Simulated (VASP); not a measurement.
A run of VASP 6.6.1:

INCAR

```
PREC     = Accurate       # precision mode
ENCUT    = 520            # plane-wave cutoff, eV
EDIFF    = 1E-7           # SCF threshold, eV
ISMEAR   = -1             # smearing method
SIGMA    = 0.05           # smearing width, eV
LREAL    = F              # projectors in reciprocal space
LASPH    = T              # aspherical terms in the spheres
NELM     = 150            # most SCF steps
ALGO     = Normal         # electronic algorithm
ISIF     = 2              # what is computed and relaxed
LWAVE    = F              # write WAVECAR
LCHARG   = F              # write CHGCAR
ISPIN    = 2              # spin polarisation
MAGMOM   = 7 7 0 0        # initial moments
LORBIT   = 11             # projections on sites
LMAXMIX  = 6              # l up to which the mixer works
GGA      = PS             # functional
NBANDS   = 42             # bands
```

The input KPOINTS:

```
Automatic mesh
0
Gamma
  7 7 7
```

Contents of POSCAR:

```
GdCd
1.0
    3.7595867400      3.7595867400      0.0000000000
    3.7595867400      0.0000000000      3.7595867400
    3.7595867400      0.0000000000     -3.7595867400
Gd Cd
2 2
Direct
    0.5000000000      0.2500000000      0.7500000000
    0.5000000000      0.7500000000      0.2500000000
    0.0000000000      0.0000000000      0.0000000000
    0.0000000000      0.5000000000      0.5000000000
```

Potentials or basis: VASP PAW PBE potentials, release 64 (Gd, Cd).

The run is started by

```console
$ cat potpaw_PBE.64/Gd/POTCAR potpaw_PBE.64/Cd/POTCAR > POTCAR
$ mpirun -np 1 vasp_std > vasp.out
```

Hardware: 1 thread of Intel(R) Xeon(R) 6975P-C (Granite Rapids), on a shared host.

Estimate the wall time of this run.

Run time: 5 min on 1 thread of Intel(R) Xeon(R) 6975P-C (Granite Rapids), with other jobs on the host, peak memory 0.38 GiB. Counts: scf iterations 43, k points 20.
